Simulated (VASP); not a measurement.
# LaAgSb2 (P4/nmm) in VASP: notebook

The runs below take LaAgSb2 through single point, with r2SCAN.

Everything below comes from runs of VASP 6.6.1. Logs are shortened: lines on timing, memory, paths and dates and some standing lists are left out, and cuts for length are marked.

### Step 1. The cell of the first run

The structure is tetragonal, space group P4/nmm (No. 129). Conventional cell: a = 4.402 Å, b = 4.402 Å, c = 11.097 Å, α = 90.00°, β = 90.00°, γ = 90.00°. Within 4.5 Å of La (site symmetry 4mm) lie 8 Sb at 3.28 to 3.45 Å and 4 Ag at 3.64 Å and 4 La at 4.40 Å. Within 3.8 Å of Ag (site symmetry -4m2) lie 4 Sb at 2.88 Å and 4 Ag at 3.11 Å and 4 La at 3.64 Å. Sb (site symmetry 4mm) has 4 Ag at 2.88 Å and 4 La at 3.28 Å within 3.8 Å. Sb (site symmetry -4m2) has 4 Sb at 3.11 Å and 4 La at 3.45 Å within 4.1 Å.

### Step 2. Single point, r2SCAN

File POSCAR:

```
LaAgSb2
1.0
    4.4019233157      0.0000000000      0.0000000000
    0.0000000000      4.4019233157      0.0000000000
    0.0000000000      0.0000000000     11.0967869675
La Ag Sb
2 2 4
Direct
    0.5000000000      0.0000000000      0.7390768424
    0.0000000000      0.5000000000      0.2609231576
    0.0000000000      0.0000000000      0.0000000000
    0.5000000000      0.5000000000      0.0000000000
    0.5000000000      0.0000000000      0.1678607979
    0.0000000000      0.5000000000      0.8321392021
    0.0000000000      0.0000000000      0.5000000000
    0.5000000000      0.5000000000      0.5000000000
```

File INCAR.step1:

```
SYSTEM = LaAgSb2
ALGO     = Normal         ! electronic algorithm
EDIFF    = 1E-4           ! SCF threshold, eV
ENCUT    = 520            ! plane-wave cutoff, eV
GGA      = PE             ! functional
ISMEAR   = -1             ! smearing method
LASPH    = .TRUE.         ! aspherical terms in the spheres
LCHARG   = .FALSE.        ! write CHGCAR
LREAL    = .FALSE.        ! projectors in reciprocal space
LWAVE    = .TRUE.         ! write WAVECAR
NBANDS   = 42             ! bands
NELM     = 100            ! most SCF steps
PREC     = Accurate       ! precision mode
SIGMA    = 0.02           ! smearing width, eV
```

File INCAR.step2:

```
SYSTEM = LaAgSb2
ALGO     = Normal         ! electronic algorithm
EDIFF    = 1E-6           ! SCF threshold, eV
ENCUT    = 520            ! plane-wave cutoff, eV
ISIF     = 2              ! what is computed and relaxed
ISMEAR   = -1             ! smearing method
ISTART   = 1            
LASPH    = .TRUE.         ! aspherical terms in the spheres
LCHARG   = .FALSE.        ! write CHGCAR
LMIXTAU  = .TRUE.       
LREAL    = .FALSE.        ! projectors in reciprocal space
LWAVE    = .FALSE.        ! write WAVECAR
METAGGA  = R2SCAN         ! meta-GGA
NBANDS   = 42             ! bands
NELM     = 100            ! most SCF steps
PREC     = Accurate       ! precision mode
SIGMA    = 0.02           ! smearing width, eV
```

File KPOINTS:

```
k-points
0
G
  6 6 2
  0 0 0
```

Potentials or basis: VASP PAW PBE potentials, release 64 (La, Ag, Sb).

Launch:

```console
$ cat potpaw_PBE.64/La/POTCAR potpaw_PBE.64/Ag/POTCAR potpaw_PBE.64/Sb/POTCAR > POTCAR
$ cp INCAR.step1 INCAR
$ mpirun -np 1 vasp_std > vasp.out
$ cp INCAR.step2 INCAR
$ mpirun -np 1 vasp_std > vasp.out
```

OUTCAR:

```text
SYSTEM = LaAgSb2
   EDIFF = 1E-6
   ENCUT = 520
   ISIF = 2
   ISMEAR = -1
   ISTART = 1
   LASPH = .TRUE.
   LREAL = .FALSE.
   METAGGA = R2SCAN
   NELM = 100
   PREC = Accurate

 ion  position               nearest neighbor table
   1  0.500  0.000  0.739-   6 3.28   6 3.28   6 3.28   6 3.28   8 3.45   8 3.45   7 3.45   7 3.45
                             3 3.64   4 3.64   4 3.64   3 3.64
   2  0.000  0.500  0.261-   5 3.28   5 3.28   5 3.28   5 3.28   7 3.45   8 3.45   8 3.45   7 3.45
                             4 3.64   3 3.64   4 3.64   3 3.64
   3  0.000  0.000  0.000-   5 2.88   6 2.88   6 2.88   5 2.88   4 3.11   4 3.11   4 3.11   4 3.11
                             1 3.64   2 3.64   2 3.64   1 3.64
   4  0.500  0.500  0.000-   5 2.88   6 2.88   5 2.88   6 2.88   3 3.11   3 3.11   3 3.11   3 3.11
                             2 3.64   1 3.64   2 3.64   1 3.64
   5  0.500  0.000  0.168-   3 2.88   4 2.88   4 2.88   3 2.88   2 3.28   2 3.28   2 3.28   2 3.28

   6  0.000  0.500  0.832-   3 2.88   4 2.88   3 2.88   4 2.88   1 3.28   1 3.28   1 3.28   1 3.28

   7  0.000  0.000  0.500-   8 3.11   8 3.11   8 3.11   8 3.11   2 3.45   1 3.45   1 3.45   2 3.45

   8  0.500  0.500  0.500-   7 3.11   7 3.11   7 3.11   7 3.11   2 3.45   2 3.45   1 3.45   1 3.45

  LATTYP: Found a simple tetragonal cell.
 ALAT       =     4.4019233157
 C/A-ratio  =     2.5208951114

  Lattice vectors:

 A1 = (   4.4019233157,   0.0000000000,   0.0000000000)
 A2 = (   0.0000000000,   4.4019233157,   0.0000000000)
 A3 = (   0.0000000000,   0.0000000000,  11.0967869675)

Analysis of symmetry for initial positions (statically):
=====================================================================
 Subroutine PRICEL returns:
 Original cell was already a primitive cell.

 Routine SETGRP: Setting up the symmetry group for a
 simple tetragonal supercell.

 Subroutine GETGRP returns: Found 16 space group operations
 (whereof  8 operations were pure point group operations)
 out of a pool of 16 trial point group operations.

The static configuration has the point symmetry D_2d.
 The point group associated with its full space group is D_4h.

Analysis of symmetry for dynamics (positions and initial velocities):
=====================================================================
 Subroutine PRICEL returns:
 Original cell was already a primitive cell.

 Routine SETGRP: Setting up the symmetry group for a
 simple tetragonal supercell.

 Subroutine GETGRP returns: Found 16 space group operations
 (whereof  8 operations were pure point group operations)
 out of a pool of 16 trial point group operations.

The dynamic configuration has the point symmetry D_2d.
[... 114 lines left out ...]
   ISYM   =      2    0-nonsym 1-usesym 2-fastsym
   POTIM  = 0.5000    time-step for ionic-motion
   TEBEG  =    0.0;   TEEND  =   0.0 temperature during run
   PSTRESS=    0.0 pullay stress
   NELECT =      64.0000    total number of electrons
   NUPDOWN=      -1.0000    fix difference up-down
   EMIN   =  10.00;   EMAX   =-10.00  energy-range for DOS
   EFERMI =   0.00;   METHOD = LEGACY
   ISMEAR =    -1;   SIGMA  =   0.02  broadening in eV -4-tet -1-fermi 0-gaus
   EFERMI_NEDOS =   21; number of points for ismear=-14 and -15
   IALGO  =     38    algorithm
   IMIX   =      4    mixing-type and parameters
     AMIX     =   0.40;   BMIX     =  1.00
     AMIX_MAG =   1.60;   BMIX_MAG =  1.00
  volume/ion in A,a.u.               =      26.88       181.38
  Fermi-wavevector in a.u.,A,eV,Ry     =   1.093052  2.065568 16.255728  1.194762
  Thomas-Fermi vector in A             =   2.229330
   LORBIT       =      0    0 simple, 1 ext, 2 COOP (PROOUT), +10 PAW based schemes
   METAGGA = R2SCAN    functional components
   LHFCALC =     F    Hartree Fock is set to
   AEXX    =    0.0000 exact exchange contribution
   IVDW    =     0    specifies the selected vdW correction
   LEPSILON=     F    determine dielectric tensor
   LRPA    =     F    only Hartree local field effects (RPA)
 non-spin polarized calculation
  energy-cutoff  :      520.00
  volume of cell :      215.02
 maximum number of plane-waves:      5826
 NGX is ok and might be reduce to    36
   NGX = 17   NGY = 17   NGZ = 41

 number of electron      64.0000009 magnetization

 Free energy of the ion-electron system (eV)
  ---------------------------------------------------
  ext. energy  EPLUGINS =         0.00000000
  ---------------------------------------------------
  free energy    TOTEN  =      -211.87887976 eV

  energy without entropy =     -211.87832672  energy(sigma->0) =     -211.87860324

 E-fermi :   7.9477     XC(G=0): -10.8008

 val. band max:        7.8742866820   @ k =   0.1667   0.0000   0.5000
 cond. band min:       8.0199718087   @ k =   0.5000   0.0000   0.5000
 fundamental gap:      0.1456851267
 Fermi energy:         7.9477236151

 k-point     1 :       0.0000    0.0000    0.0000
  band No.  band energies     occupation
      1     -25.9320      2.00000
      2     -25.9314      2.00000
      3      -9.4051      2.00000
      4      -9.3301      2.00000
      5      -9.1610      2.00000
      6      -9.1610      2.00000
[... 889 lines left out ...]
     41      10.4438      0.00000
     42      10.4479      0.00000

------------------------ aborting loop because EDIFF is reached ----------------------------------------

  FORCE on cell =-STRESS in cart. coord.  units (eV):
  Direction    XX          YY          ZZ          XY          YZ          ZX
  --------------------------------------------------------------------------------------
  -------------------------------------------------------------------------------------
  Total       -0.0914301     -0.0914301     -0.1367726      0.0000000     -0.0000000      0.0000000
  in kB       -0.6812673     -0.6812673     -1.0191250      0.0000000     -0.0000000      0.0000000
  external PRESSURE =      -0.7938866 kB  Pullay stress =       0.0000000 kB

 VOLUME and BASIS-vectors are now :
 -----------------------------------------------------------------------------
  energy-cutoff  :      520.00
  volume of cell :      215.02
      direct lattice vectors                 reciprocal lattice vectors
     4.401923316  0.000000000  0.000000000     0.227173426  0.000000000  0.000000000
     0.000000000  4.401923316  0.000000000     0.000000000  0.227173426  0.000000000
     0.000000000  0.000000000 11.096786967     0.000000000  0.000000000  0.090116175

 POSITION                                       TOTAL-FORCE (eV/Angst)
 -----------------------------------------------------------------------------------
      2.20096      0.00000      8.20138         0.000000      0.000000     -0.008690
      0.00000      2.20096      2.89541         0.000000      0.000000      0.008690
      0.00000      0.00000      0.00000        -0.000000      0.000000     -0.000000
      2.20096      2.20096      0.00000        -0.000000     -0.000000     -0.000000
      2.20096      0.00000      1.86272        -0.000000      0.000000      0.003987
      0.00000      2.20096      9.23407        -0.000000     -0.000000     -0.003987
      0.00000      0.00000      5.54839        -0.000000      0.000000     -0.000000
      2.20096      2.20096      5.54839        -0.000000     -0.000000     -0.000000
 -----------------------------------------------------------------------------------
    total drift:                                0.000000      0.000000     -0.000000

  FREE ENERGIE OF THE ION-ELECTRON SYSTEM (eV)
  ---------------------------------------------------
  free  energy   TOTEN  =      -211.8788797593 eV

  energy  without entropy=     -211.8783267210  energy(sigma->0) =     -211.87860324
```

OUTCAR.step1:

```text
SYSTEM = LaAgSb2
   EDIFF = 1E-4
   ENCUT = 520
   GGA = PE
   ISMEAR = -1
   LASPH = .TRUE.
   LREAL = .FALSE.
   NELM = 100
[... 1145 lines left out ...]
      0.00000      2.20096      9.23407        -0.000000     -0.000000     -0.181194
      0.00000      0.00000      5.54839        -0.000000     -0.000000      0.000000
      2.20096      2.20096      5.54839        -0.000000      0.000000      0.000000
 -----------------------------------------------------------------------------------
    total drift:                                0.000000      0.000000      0.000000

  FREE ENERGIE OF THE ION-ELECTRON SYSTEM (eV)
  ---------------------------------------------------
  free  energy   TOTEN  =       -37.7859236520 eV

  energy  without entropy=      -37.7835160342  energy(sigma->0) =      -37.78471984
```

OSZICAR.step1:

```text
N       E                     dE             d eps       ncg     rms          rms(c)
DAV:   1     0.605634975311E+03    0.60563E+03   -0.23032E+04  1680   0.181E+03
DAV:   2     0.102236555442E+03   -0.50340E+03   -0.46017E+03  1978   0.349E+02
DAV:   3    -0.177555635453E+02   -0.11999E+03   -0.11136E+03  2218   0.176E+02
DAV:   4    -0.376923174251E+02   -0.19937E+02   -0.18698E+02  3116   0.679E+01
DAV:   5    -0.394267703206E+02   -0.17345E+01   -0.16835E+01  3024   0.191E+01    0.101E+01
DAV:   6    -0.377625285225E+02    0.16642E+01   -0.20828E+01  2894   0.315E+01    0.851E+00
DAV:   7    -0.378175819005E+02   -0.55053E-01   -0.30092E+00  2758   0.114E+01    0.492E+00
DAV:   8    -0.377928230920E+02    0.24759E-01   -0.62806E-01  2848   0.474E+00    0.153E+00
DAV:   9    -0.377860368555E+02    0.67862E-02   -0.83154E-02  2760   0.209E+00    0.296E-01
DAV:  10    -0.377858516446E+02    0.18521E-03   -0.17287E-02  2840   0.757E-01    0.146E-01
DAV:  11    -0.377859133518E+02   -0.61707E-04   -0.21194E-03  2344   0.290E-01    0.413E-02
DAV:  12    -0.377859236520E+02   -0.10300E-04   -0.22587E-04  1768   0.153E-01
   1 F= -.37785924E+02 E0= -.37784720E+02  d E =-.240762E-02
```

It took 9 min on 1 thread of Intel Xeon Platinum 8488C (Sapphire Rapids), shared host; peak memory 0.48 GiB.

What came out:

- Free energy: -211.8789 eV
- Pressure: -0.1 GPa
- Largest force: 0.009 eV/Å
- Band gap on the k mesh: zero (bands 32 and 33 overlap by 0.66 eV)

Forces in eV/Å, atoms in the order of the input:
```
La   0.000  0.000 -0.009
La   0.000  0.000  0.009
Ag   0.000  0.000  0.000
Ag   0.000  0.000  0.000
Sb   0.000  0.000  0.004
Sb   0.000  0.000 -0.004
Sb   0.000  0.000  0.000
Sb   0.000  0.000  0.000
```

Levels at points of the mesh, in eV from the Fermi level:
```
           k point  band 28  band 29  band 30  band 31  band 32  band 33  band 34  band 35  band 36  band 37
(0.00, 0.00, 0.00)    -1.29    -1.03    -0.87     0.29     0.29     0.52     1.59     2.02     2.18     2.18
(0.50, 0.00, 0.00)    -1.42    -1.34    -1.34    -0.80    -0.80    -0.30    -0.30     2.06     2.06     2.25
(0.50, 0.50, 0.00)    -2.25    -2.19    -2.19    -1.72    -1.72     2.11     2.11     2.28     2.28     2.32
(0.00, 0.00, 0.50)    -1.34    -1.30    -0.94     0.35     0.35     0.37     1.57     1.92     2.20     2.20
(0.50, 0.00, 0.50)    -1.42    -0.80    -0.80    -0.68    -0.68     0.07     0.07     1.51     1.51     2.28
(0.50, 0.50, 0.50)    -2.29    -1.98    -1.98    -1.76    -1.76     1.83     1.83     2.16     2.16     2.27
```

Caveat: the PAW data sets were made with another functional, which shifts forces and pressure a little; spin-orbit coupling is left out, which moves the levels of the heavy elements.

### Step 3. Single point, r2SCAN

POSCAR is that of step 2.

File INCAR.step1:

```
ALGO     = Normal         # electronic algorithm
EDIFF    = 1E-4           # SCF threshold, eV
ENCUT    = 520            # plane-wave cutoff, eV
GGA      = PE             # functional
ISMEAR   = -1             # smearing method
LASPH    = T              # aspherical terms in the spheres
LCHARG   = F              # write CHGCAR
LREAL    = F              # projectors in reciprocal space
LWAVE    = T              # write WAVECAR
NBANDS   = 42             # bands
NELM     = 100            # most SCF steps
PREC     = Accurate       # precision mode
SIGMA    = 0.02           # smearing width, eV
```

File INCAR.step2:

```
ALGO     = Normal         # electronic algorithm
EDIFF    = 1E-6           # SCF threshold, eV
ENCUT    = 520            # plane-wave cutoff, eV
ISIF     = 2              # what is computed and relaxed
ISMEAR   = -1             # smearing method
ISTART   = 1            
LASPH    = T              # aspherical terms in the spheres
LCHARG   = F              # write CHGCAR
LMIXTAU  = T            
LREAL    = F              # projectors in reciprocal space
LWAVE    = F              # write WAVECAR
METAGGA  = R2SCAN         # meta-GGA
NBANDS   = 42             # bands
NELM     = 100            # most SCF steps
PREC     = Accurate       # precision mode
SIGMA    = 0.02           # smearing width, eV
```

File KPOINTS:

```
k-points
0
Gamma
  6 6 2
```

Potentials or basis: VASP PAW PBE potentials, release 64 (La, Ag, Sb).

Launch:

```console
$ cat potpaw_PBE.64/La/POTCAR potpaw_PBE.64/Ag/POTCAR potpaw_PBE.64/Sb/POTCAR > POTCAR
$ cp INCAR.step1 INCAR
$ mpirun -np 1 vasp_std > vasp.out
$ cp INCAR.step2 INCAR
$ mpirun -np 1 vasp_std > vasp.out
```

It took 9.3 min on 1 thread of Intel Xeon Platinum 8488C (Sapphire Rapids), shared host; peak memory 0.48 GiB.

The run converged. Its results:

* Free energy: -211.8789 eV
* Pressure: -0.1 GPa
* Largest force: 0.009 eV/Å
* Band gap on the k mesh: zero (bands 32 and 33 overlap by 0.66 eV)

Forces in eV/Å, atoms in the order of the input:
```
La   0.000  0.000 -0.009
La   0.000  0.000  0.009
Ag   0.000  0.000  0.000
Ag   0.000  0.000  0.000
Sb   0.000  0.000  0.004
Sb   0.000  0.000 -0.004
Sb   0.000  0.000  0.000
Sb   0.000  0.000  0.000
```

Levels at points of the mesh, in eV from the Fermi level:
| k point | band 30 | band 31 | band 32 | band 33 | band 34 | band 35 |
| --- | --- | --- | --- | --- | --- | --- |
| (0.00, 0.00, 0.00) | -0.87 | 0.29 | 0.29 | 0.52 | 1.59 | 2.02 |
| (0.50, 0.00, 0.00) | -1.34 | -0.80 | -0.80 | -0.30 | -0.30 | 2.06 |
| (0.50, 0.50, 0.00) | -2.19 | -1.72 | -1.72 | 2.11 | 2.11 | 2.28 |
| (0.00, 0.00, 0.50) | -0.94 | 0.35 | 0.35 | 0.37 | 1.57 | 1.92 |
| (0.50, 0.00, 0.50) | -0.80 | -0.68 | -0.68 | 0.07 | 0.07 | 1.51 |
| (0.50, 0.50, 0.50) | -1.98 | -1.76 | -1.76 | 1.83 | 1.83 | 2.16 |

Caveat: the PAW data sets were made with another functional, which shifts forces and pressure a little; spin-orbit coupling is left out, which moves the levels of the heavy elements.
